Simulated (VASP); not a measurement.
# TiAu in VASP: a series of runs, part 2 of 2

VASP 6.6.1.

### 4 Electric field gradients, PBEsol (zz strain of +1 %)

Contents of INCAR:

```
ALGO     = Normal         # electronic algorithm
EDIFF    = 1E-8           # SCF threshold, eV
ENCUT    = 520            # plane-wave cutoff, eV
GGA      = PS             # functional
ISIF     = 2              # what is computed and relaxed
ISMEAR   = -1             # smearing method
LASPH    = T              # aspherical terms in the spheres
LCHARG   = F              # write CHGCAR
LEFG     = T            
LREAL    = F              # projectors in reciprocal space
LWAVE    = F              # write WAVECAR
NBANDS   = 18             # bands
NELM     = 100            # most SCF steps
PREC     = Accurate       # precision mode
SIGMA    = 0.08           # smearing width, eV
```

Contents of KPOINTS:

```
k-points
0
Gamma
  10 10 10
```

Contents of POSCAR:

```
TiAu
1.0
    3.2540000000      0.0000000000      0.0000000000
    0.0000000000      3.2540000000      0.0000000000
    0.0000000000      0.0000000000      3.2865400000
Ti Au
1 1
Direct
    0.5000000000      0.5000000000      0.5000000000
    0.0000000000      0.0000000000      0.0000000000
```

Potentials or basis: VASP PAW PBE potentials, release 64 (Ti_sv, Au).

The run is started by

```sh
cat potpaw_PBE.64/Ti_sv/POTCAR potpaw_PBE.64/Au/POTCAR > POTCAR
mpirun -np 1 vasp_std > vasp.out
```

OUTCAR:

```text
EDIFF = 1E-8
   ENCUT = 520
   GGA = PS
   ISIF = 2
   ISMEAR = -1
   LASPH = T
   LREAL = F
   NELM = 100
   PREC = Accurate

 ion  position               nearest neighbor table
   1  0.500  0.500  0.500-   2 2.83   2 2.83   2 2.83   2 2.83   2 2.83   2 2.83   2 2.83   2 2.83

   2  0.000  0.000  0.000-   1 2.83   1 2.83   1 2.83   1 2.83   1 2.83   1 2.83   1 2.83   1 2.83

  LATTYP: Found a simple tetragonal cell.
 ALAT       =     3.2540000000
 C/A-ratio  =     1.0100000000

  Lattice vectors:

 A1 = (   3.2540000000,   0.0000000000,   0.0000000000)
 A2 = (   0.0000000000,   3.2540000000,   0.0000000000)
[... 716 lines left out ...]
  free  energy   TOTEN  =       -12.9448232825 eV

  energy  without entropy=      -12.8717350924  energy(sigma->0) =      -12.90827919

 Electric field gradients (V/A^2)
---------------------------------------------------------------------
 ion       V_xx      V_yy      V_zz      V_xy      V_xz      V_yz
---------------------------------------------------------------------
   1      -0.656    -0.656     1.313     0.000     0.000     0.000
   2       1.081     1.081    -2.161     0.000    -0.000     0.000
---------------------------------------------------------------------

 Electric field gradients after diagonalization (V/A^2)
 (convention: |V_zz| > |V_xx| > |V_yy|)
----------------------------------------------------------------------
 ion       V_xx      V_yy      V_zz     asymmetry (V_yy - V_xx)/ V_zz
----------------------------------------------------------------------
   1      -0.656    -0.656     1.313       0.000
   2       1.081     1.081    -2.161       0.000
----------------------------------------------------------------------

           NMR quadrupolar parameters

 Cq : quadrupolar parameter    Cq=e*Q*V_zz/h
 eta: asymmetry parameters     (V_yy - V_xx)/ V_zz
 Q  : nuclear electric quadrupole moment in mb (millibarn)
----------------------------------------------------------------------
 ion       Cq(MHz)       eta       Q (mb)
----------------------------------------------------------------------
   1       0.003       0.000       1.000
   2      -0.005       0.000       1.000
----------------------------------------------------------------------
```

OSZICAR:

```text
N       E                     dE             d eps       ncg     rms          rms(c)
DAV:   1     0.205304793421E+03    0.20530E+03   -0.11737E+04  4568   0.140E+03
DAV:   2     0.107461764116E+00   -0.20520E+03   -0.19960E+03  4766   0.377E+02
DAV:   3    -0.144596039131E+02   -0.14567E+02   -0.14386E+02  7086   0.907E+01
DAV:   4    -0.150577627182E+02   -0.59816E+00   -0.59475E+00  5562   0.149E+01
DAV:   5    -0.150715744901E+02   -0.13812E-01   -0.13808E-01  5544   0.223E+00    0.114E+01
DAV:   6    -0.131269227692E+02    0.19447E+01   -0.72364E+00  4840   0.264E+01    0.374E+00
DAV:   7    -0.130153398838E+02    0.11158E+00   -0.14029E+00  4842   0.110E+01    0.346E+00
DAV:   8    -0.129495907813E+02    0.65749E-01   -0.27162E-01  5058   0.470E+00    0.156E+00
DAV:   9    -0.129451930352E+02    0.43977E-02   -0.27295E-02  5192   0.192E+00    0.166E-01
DAV:  10    -0.129447957136E+02    0.39732E-03   -0.30498E-03  5170   0.501E-01    0.655E-02
DAV:  11    -0.129448371894E+02   -0.41476E-04   -0.33105E-04  5316   0.153E-01    0.321E-02
DAV:  12    -0.129448228201E+02    0.14369E-04   -0.43929E-05  5516   0.775E-02    0.136E-02
DAV:  13    -0.129448237489E+02   -0.92877E-06   -0.54441E-06  4838   0.216E-02    0.650E-03
DAV:  14    -0.129448232540E+02    0.49481E-06   -0.22831E-06  4910   0.135E-02    0.936E-04
DAV:  15    -0.129448233006E+02   -0.46565E-07   -0.48311E-08  5018   0.219E-03    0.387E-04
DAV:  16    -0.129448232859E+02    0.14688E-07   -0.30046E-09  2670   0.641E-04    0.139E-04
DAV:  17    -0.129448232825E+02    0.34024E-08   -0.82002E-10  2544   0.251E-04
   1 F= -.12944823E+02 E0= -.12908279E+02  d E =-.730882E-01
```

It took 93 s on 1 thread of Intel Xeon 6975P-C, shared host; peak memory 0.21 GiB.

Results:

```yaml
Free_energy: -12.9448 eV
Pressure: -6.3 GPa
Band_gap_on_the_k_mesh: zero (an odd number of electrons rules out a gap without spin polarisation)
Largest_electric_field_gradient_by_atom: Ti +1.3; Au -2.2 V/Å²
```

Stress tensor (GPa, compression positive):
```
-6.28  0.00  0.00
 0.00 -6.28  0.00
 0.00  0.00 -6.19
```

Electric field gradients, principal values (V/Å²):
```csv
atom,least,middle,greatest (by size)
1 Ti,-0.656,-0.656,1.313
2 Au,1.081,1.081,-2.161
```

Caveat: the cell differs from its parent crystal (zz strain of +1 %); the pressure is far from zero, so the cell isn’t at rest at this level; without QUAD_EFG the Cq values of the log hold for a quadrupole moment of 1 mb, not for the nuclei; the potentials were made for another functional, which shifts forces and pressure; spin-orbit coupling is left out, which moves the levels of the heavy elements.

### 5 Overview

```tsv
task	cell	k mesh for the DOS	occupations for the DOS	gap on the mesh (eV)	pressure (GPa)
single point	a = 3.254 Å, 2 atoms	15 × 15 × 15	tetrahedron	-	-
electric field gradients	a = 3.254, b = 3.254, c = 3.189 Å, 2 atoms	-	-	none	-2.1
electric field gradients	a = 3.254, b = 3.254, c = 3.287 Å, 2 atoms	-	-	none	-6.3
```

Alike in all rows: level PBEsol; potentials or basis VASP PAW PBE potentials, release 64 (Ti_sv, Au); no spin polarisation; k mesh 10 × 10 × 10; cutoff (eV) 520; smearing fermi-dirac 0.08 eV.

Caveats: spin-orbit coupling is left out, which moves the levels of the heavy elements; the PAW data sets were made with another functional, which shifts forces and pressure a little (at least some runs); tetrahedron occupations give inexact forces and stress in metals (at least some runs); the pressure is far from zero, so the cell isn’t at rest at this level (at least some runs); the potentials were made for another functional, which shifts forces and pressure (at least some runs).

Total energies depend on the potentials used, so only differences within one code and one set of settings carry meaning.
